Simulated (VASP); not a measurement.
# CsCaBr3 (Pm-3m) in VASP: single point with LDA

Aim: the single point of CsCaBr3 with LDA.

Program: VASP 6.6.1. These are calculated values, not measurements. Logs are shortened: lines on timing, memory, paths and dates and some standing lists are left out, and cuts for length are marked.

**1. Starting point**

Symmetry: Pm-3m, No. 221, cubic system. The conventional cell has a = 5.709 Å, b = 5.709 Å, c = 5.709 Å, α = 90.00°, β = 90.00°, γ = 90.00°. Around Cs (site symmetry m-3m) lie 12 Br at 4.04 Å. Around Ca (site symmetry m-3m) lie 6 Br at 2.85 Å. Br (site symmetry 4/mmm) has 2 Ca at 2.85 Å as nearest neighbours.

The cell comes from a database or a generator and needn't be the stable form of this composition.

**2. Single point, LDA**

File INCAR:

```
  PREC = Accurate
  ENCUT = 520
  EDIFF = 1E-7
  ISMEAR = 0
  SIGMA = 0.01
  LREAL = False
  LASPH = True
  NELM = 100
  ALGO = Normal
  ISIF = 2
  LWAVE = False
  LCHARG = False
  NBANDS = 28
  LUSENCCL = False
```

File KPOINTS:

```
regular mesh
0
Gamma
  2 2 2
```

File POSCAR:

```
CsCaBr3
1.0
    5.7086657300      0.0000000000      0.0000000000
    0.0000000000      5.7086657300      0.0000000000
    0.0000000000      0.0000000000      5.7086657300
Cs Ca Br
1 1 3
Direct
    0.0000000000      0.0000000000      0.0000000000
    0.5000000000      0.5000000000      0.5000000000
    0.5000000000      0.0000000000      0.5000000000
    0.0000000000      0.5000000000      0.5000000000
    0.5000000000      0.5000000000      0.0000000000
```

Potentials or basis: VASP PAW LDA potentials, release 64 (Cs_sv, Ca_sv, Br).

Started as:

```console
cat potpaw_LDA.64/Cs_sv/POTCAR potpaw_LDA.64/Ca_sv/POTCAR potpaw_LDA.64/Br/POTCAR > POTCAR
mpirun -np 1 vasp_std > vasp.out
```

OUTCAR:

```text
PREC = Accurate
   ENCUT = 520
   EDIFF = 1E-7
   ISMEAR = 0
   LREAL = False
   LASPH = True
   NELM = 100
   ISIF = 2

 ion  position               nearest neighbor table
   1  0.000  0.000  0.000-
   2  0.500  0.500  0.500-   3 2.85   4 2.85   5 2.85   5 2.85   3 2.85   4 2.85
   3  0.500  0.000  0.500-   2 2.85   2 2.85
   4  0.000  0.500  0.500-   2 2.85   2 2.85
   5  0.500  0.500  0.000-   2 2.85   2 2.85

  LATTYP: Found a simple cubic cell.
 ALAT       =     5.7086657300

  Lattice vectors:

 A1 = (   5.7086657300,   0.0000000000,   0.0000000000)
 A2 = (   0.0000000000,   5.7086657300,   0.0000000000)
 A3 = (   0.0000000000,   0.0000000000,   5.7086657300)

Analysis of symmetry for initial positions (statically):
=====================================================================
 Subroutine PRICEL returns:
 Original cell was already a primitive cell.

 Routine SETGRP: Setting up the symmetry group for a
 simple cubic supercell.

 Subroutine GETGRP returns: Found 48 space group operations
 (whereof 48 operations were pure point group operations)
 out of a pool of 48 trial point group operations.

The static configuration has the point symmetry O_h .

Analysis of symmetry for dynamics (positions and initial velocities):
=====================================================================
 Subroutine PRICEL returns:
 Original cell was already a primitive cell.

 Routine SETGRP: Setting up the symmetry group for a
 simple cubic supercell.

 Subroutine GETGRP returns: Found 48 space group operations
 (whereof 48 operations were pure point group operations)
 out of a pool of 48 trial point group operations.

The dynamic configuration has the point symmetry O_h .

 Subroutine INISYM returns: Found 48 space group operations
 (whereof 48 operations are pure point group operations),
 and found     1 'primitive' translations

----------------------------------------------------------------------------------------

                                     Primitive cell

  volume of cell :     186.0389

  direct lattice vectors                    reciprocal lattice vectors
     5.708665730  0.000000000  0.000000000     0.175172281  0.000000000  0.000000000
     0.000000000  5.708665730  0.000000000     0.000000000  0.175172281  0.000000000
     0.000000000  0.000000000  5.708665730     0.000000000  0.000000000  0.175172281

  length of vectors
     5.708665730  5.708665730  5.708665730     0.175172281  0.175172281  0.175172281

  position of ions in fractional coordinates (direct lattice)
     0.000000000  0.000000000  0.000000000
     0.500000000  0.500000000  0.500000000
     0.500000000  0.000000000  0.500000000
     0.000000000  0.500000000  0.500000000
     0.500000000  0.500000000  0.000000000

  ion indices of the primitive-cell ions
   primitive index   ion index
                 1           1
                 2           2
                 3           3
                 4           4
                 5           5

----------------------------------------------------------------------------------------

 KPOINTS: regular mesh

Automatic generation of k-mesh.
 Grid dimensions read from file:
 generate k-points for:    2    2    2

 Generating k-lattice:

  Cartesian coordinates                     Fractional coordinates (reciprocal lattice)
     0.087586141  0.000000000  0.000000000     0.500000000  0.000000000  0.000000000
     0.000000000  0.087586141  0.000000000     0.000000000  0.500000000  0.000000000
     0.000000000  0.000000000  0.087586141     0.000000000  0.000000000  0.500000000

  Length of vectors
     0.087586141  0.087586141  0.087586141

  Shift w.r.t. Gamma in fractional coordinates (k-lattice)
     0.000000000  0.000000000  0.000000000

 Subroutine IBZKPT returns following result:
 ===========================================

 Found      4 irreducible k-points:

 Following reciprocal coordinates:
            Coordinates               Weight
  0.000000  0.000000  0.000000      1.000000
  0.500000  0.000000  0.000000      3.000000
  0.500000  0.500000  0.000000      3.000000
  0.500000  0.500000  0.500000      1.000000
   k-points           NKPTS =      4   k-points in BZ     NKDIM =      4   number of bands    NBANDS=     28
   number of dos      NEDOS =    301   number of ions     NIONS =      5
   total plane-waves  NPLWV =  74088
   dimension x,y,z NGX =    42 NGY =   42 NGZ =   42
   dimension x,y,z NGXF=    84 NGYF=   84 NGZF=   84
   ions per type =               1   1   3
   NGX,Y,Z   is equivalent  to a cutoff of  12.23, 12.23, 12.23 a.u.
   NGXF,Y,Z  is equivalent  to a cutoff of  24.46, 24.46, 24.46 a.u.
 SYSTEM =  unknown system
   PREC   = accura    normal or accurate (medium, high low for compatibility)
   ISTART =      0    job   : 0-new  1-cont  2-samecut
   ICHARG =      2    charge: 1-file 2-atom 10-const
   ISPIN  =      1    spin polarized calculation?
   LNONCOLLINEAR =      F non collinear calculations
   LSORBIT =      F    spin-orbit coupling
   LASPH  =      T    aspherical Exc in radial PAW
   ENCUT  =  520.0 eV  38.22 Ry    6.18 a.u.  10.61 10.61 10.61*2*pi/ulx,y,z
   NELM   =    100;   NELMIN=  2; NELMDL= -5     # of ELM steps
   EDIFF  = 0.1E-06   stopping-criterion for ELM
   LREAL  =      F    real-space projection
   EDIFFG = 0.1E-05   stopping-criterion for IOM
   NSW    =      0    number of steps for IOM
   IBRION =     -1    ionic relax: 0-MD 1-quasi-New 2-CG
   NFREE  =      0    steps in history (QN), initial steepest desc. (CG)
   ISIF   =      2    stress and relaxation
   ISYM   =      2    0-nonsym 1-usesym 2-fastsym
   POTIM  = 0.5000    time-step for ionic-motion
   TEBEG  =    0.0;   TEEND  =   0.0 temperature during run
   PSTRESS=    0.0 pullay stress
   NELECT =      40.0000    total number of electrons
   NUPDOWN=      -1.0000    fix difference up-down
   EMIN   =  10.00;   EMAX   =-10.00  energy-range for DOS
   EFERMI =   0.00;   METHOD = LEGACY
   ISMEAR =     0;   SIGMA  =   0.01  broadening in eV -4-tet -1-fermi 0-gaus
   EFERMI_NEDOS =   21; number of points for ismear=-14 and -15
   IALGO  =     38    algorithm
   IMIX   =      4    mixing-type and parameters
     AMIX     =   0.40;   BMIX     =  1.00
     AMIX_MAG =   1.60;   BMIX_MAG =  1.00
  volume/ion in A,a.u.               =      37.21       251.09
  Fermi-wavevector in a.u.,A,eV,Ry     =   0.980754  1.853357 13.087158  0.961879
  Thomas-Fermi vector in A             =   2.111709
   LORBIT       =      0    0 simple, 1 ext, 2 COOP (PROOUT), +10 PAW based schemes
   GGA     = CA    functional components
   LHFCALC =     F    Hartree Fock is set to
   AEXX    =    0.0000 exact exchange contribution
   IVDW    =     0    specifies the selected vdW correction
   LEPSILON=     F    determine dielectric tensor
   LRPA    =     F    only Hartree local field effects (RPA)
 non-spin polarized calculation
 Gauss-broadening in eV      SIGMA  =   0.01
  energy-cutoff  :      520.00
  volume of cell :      186.04
 maximum number of plane-waves:      5056
   NGX = 21   NGY = 21   NGZ = 21

 number of electron      40.0000007 magnetization

 Free energy of the ion-electron system (eV)
  ---------------------------------------------------
  ext. energy  EPLUGINS =         0.00000000
  ---------------------------------------------------
  free energy    TOTEN  =       -19.44728567 eV

  energy without entropy =      -19.44728567  energy(sigma->0) =      -19.44728567

 E-fermi :  -0.5551     XC(G=0):  -8.1800

 val. band max:       -0.6623875450   @ k =   0.5000   0.5000   0.5000
 cond. band min:       3.4157829341   @ k =   0.0000   0.0000   0.0000
 fundamental gap:      4.0781704791
 Fermi energy:        -0.5550851500

 k-point     1 :       0.0000    0.0000    0.0000
  band No.  band energies     occupation
      1     -39.2508      2.00000
      2     -20.5884      2.00000
      3     -20.5884      2.00000
      4     -20.5884      2.00000
      5     -20.3162      2.00000
      6     -13.7147      2.00000
      7     -13.3883      2.00000
      8     -13.3883      2.00000
      9      -7.1371      2.00000
     10      -7.1371      2.00000
     11      -7.1371      2.00000
     12      -2.4398      2.00000
     13      -2.4398      2.00000
     14      -2.4398      2.00000
     15      -1.2422      2.00000
     16      -1.2422      2.00000
     17      -1.2422      2.00000
     18      -0.9157      2.00000
     19      -0.9157      2.00000
     20      -0.9157      2.00000
     21       3.4158      0.00000
     22       3.8058      0.00000
     23       3.8058      0.00000
     24       3.8058      0.00000
     25       4.7255      0.00000
     26       4.7255      0.00000
     27       5.1653      0.00000
     28       5.1653      0.00000

 k-point     2 :       0.5000    0.0000    0.0000
  band No.  band energies     occupation
      1     -39.2508      2.00000
      2     -20.6080      2.00000
      3     -20.5882      2.00000
      4     -20.5882      2.00000
      5     -20.3137      2.00000
      6     -13.6196      2.00000
      7     -13.3881      2.00000
      8     -13.3853      2.00000
      9      -7.1185      2.00000
     10      -7.1185      2.00000
     11      -7.1151      2.00000
     12      -2.6579      2.00000
     13      -2.3134      2.00000
     14      -2.3134      2.00000
     15      -1.8583      2.00000
     16      -1.5383      2.00000
     17      -1.5383      2.00000
     18      -1.4260      2.00000
     19      -1.0929      2.00000
     20      -1.0929      2.00000
     21       3.9974      0.00000
     22       4.8419      0.00000
     23       4.9657      0.00000
     24       4.9657      0.00000
     25       5.1677      0.00000
     26       5.3115      0.00000
     27       5.9438      0.00000
     28       6.1923      0.00000

 k-point     3 :       0.5000    0.5000    0.0000
  band No.  band energies     occupation
      1     -39.2507      2.00000
      2     -20.6073      2.00000
      3     -20.6073      2.00000
      4     -20.5880      2.00000
      5     -20.3126      2.00000
      6     -13.4994      2.00000
      7     -13.3907      2.00000
      8     -13.3907      2.00000
      9      -7.1525      2.00000
     10      -7.1525      2.00000
     11      -7.1012      2.00000
     12      -3.1628      2.00000
     13      -2.5034      2.00000
     14      -2.0911      2.00000
     15      -1.9807      2.00000
     16      -1.6545      2.00000
     17      -1.6545      2.00000
     18      -1.4675      2.00000
     19      -1.4675      2.00000
     20      -0.6803      2.00000
     21       4.9911      0.00000
     22       4.9911      0.00000
     23       5.0845      0.00000
     24       5.5030      0.00000
     25       6.1308      0.00000
     26       6.6534      0.00000
     27       6.7408      0.00000
     28       6.7655      0.00000

 k-point     4 :       0.5000    0.5000    0.5000
  band No.  band energies     occupation
      1     -39.2506      2.00000
      2     -20.6070      2.00000
      3     -20.6070      2.00000
      4     -20.6070      2.00000
      5     -20.3112      2.00000
      6     -13.3840      2.00000
      7     -13.3840      2.00000
      8     -13.3840      2.00000
      9      -7.1993      2.00000
     10      -7.1993      2.00000
     11      -7.1993      2.00000
     12      -3.6065      2.00000
     13      -2.2172      2.00000
     14      -2.2172      2.00000
     15      -2.2172      2.00000
     16      -2.0833      2.00000
     17      -2.0833      2.00000
     18      -0.6624      2.00000
     19      -0.6624      2.00000
     20      -0.6624      2.00000
     21       5.0355      0.00000
     22       5.0355      0.00000
     23       5.0355      0.00000
     24       5.2634      0.00000
     25       5.6377      0.00000
     26       5.6377      0.00000
     27       5.6377      0.00000
     28       7.5255      0.00000

------------------------ aborting loop because EDIFF is reached ----------------------------------------

  FORCE on cell =-STRESS in cart. coord.  units (eV):
  Direction    XX          YY          ZZ          XY          YZ          ZX
  --------------------------------------------------------------------------------------
  -------------------------------------------------------------------------------------
  Total       -2.0688521     -2.0688521     -2.0688521      0.0000000      0.0000000      0.0000000
  in kB      -17.8170655    -17.8170655    -17.8170655      0.0000000      0.0000000      0.0000000
  external PRESSURE =     -17.8170655 kB  Pullay stress =       0.0000000 kB

 VOLUME and BASIS-vectors are now :
 -----------------------------------------------------------------------------
  energy-cutoff  :      520.00
  volume of cell :      186.04
      direct lattice vectors                 reciprocal lattice vectors
     5.708665730  0.000000000  0.000000000     0.175172281  0.000000000  0.000000000
     0.000000000  5.708665730  0.000000000     0.000000000  0.175172281  0.000000000
     0.000000000  0.000000000  5.708665730     0.000000000  0.000000000  0.175172281

 POSITION                                       TOTAL-FORCE (eV/Angst)
 -----------------------------------------------------------------------------------
      0.00000      0.00000      0.00000         0.000000      0.000000      0.000000
      2.85433      2.85433      2.85433         0.000000      0.000000      0.000000
      2.85433      0.00000      2.85433         0.000000      0.000000      0.000000
      0.00000      2.85433      2.85433         0.000000      0.000000      0.000000
      2.85433      2.85433      0.00000         0.000000      0.000000      0.000000
 -----------------------------------------------------------------------------------
    total drift:                                0.000000     -0.000000     -0.000000

  FREE ENERGIE OF THE ION-ELECTRON SYSTEM (eV)
  ---------------------------------------------------
  free  energy   TOTEN  =       -19.4472856717 eV

  energy  without entropy=      -19.4472856717  energy(sigma->0) =      -19.44728567
```

It took 16 s on 1 × NVIDIA H100 80GB with 1 thread of AMD EPYC 7R13 (Zen 3), shared host; peak memory 1.2 GiB.

Results:

| Quantity | Value |
| --- | --- |
| Free energy | -19.4473 eV |
| Pressure | -1.8 GPa |
| Band gap on the k mesh | 4.08 eV, indirect (least direct gap 4.33 eV) |

Caveat: the k mesh is coarse (spacing up to 0.55 Å⁻¹), so the values aren't converged; spin-orbit coupling is left out, which moves the levels of the heavy elements. As with any semilocal functional, this LDA gap is likely too small.
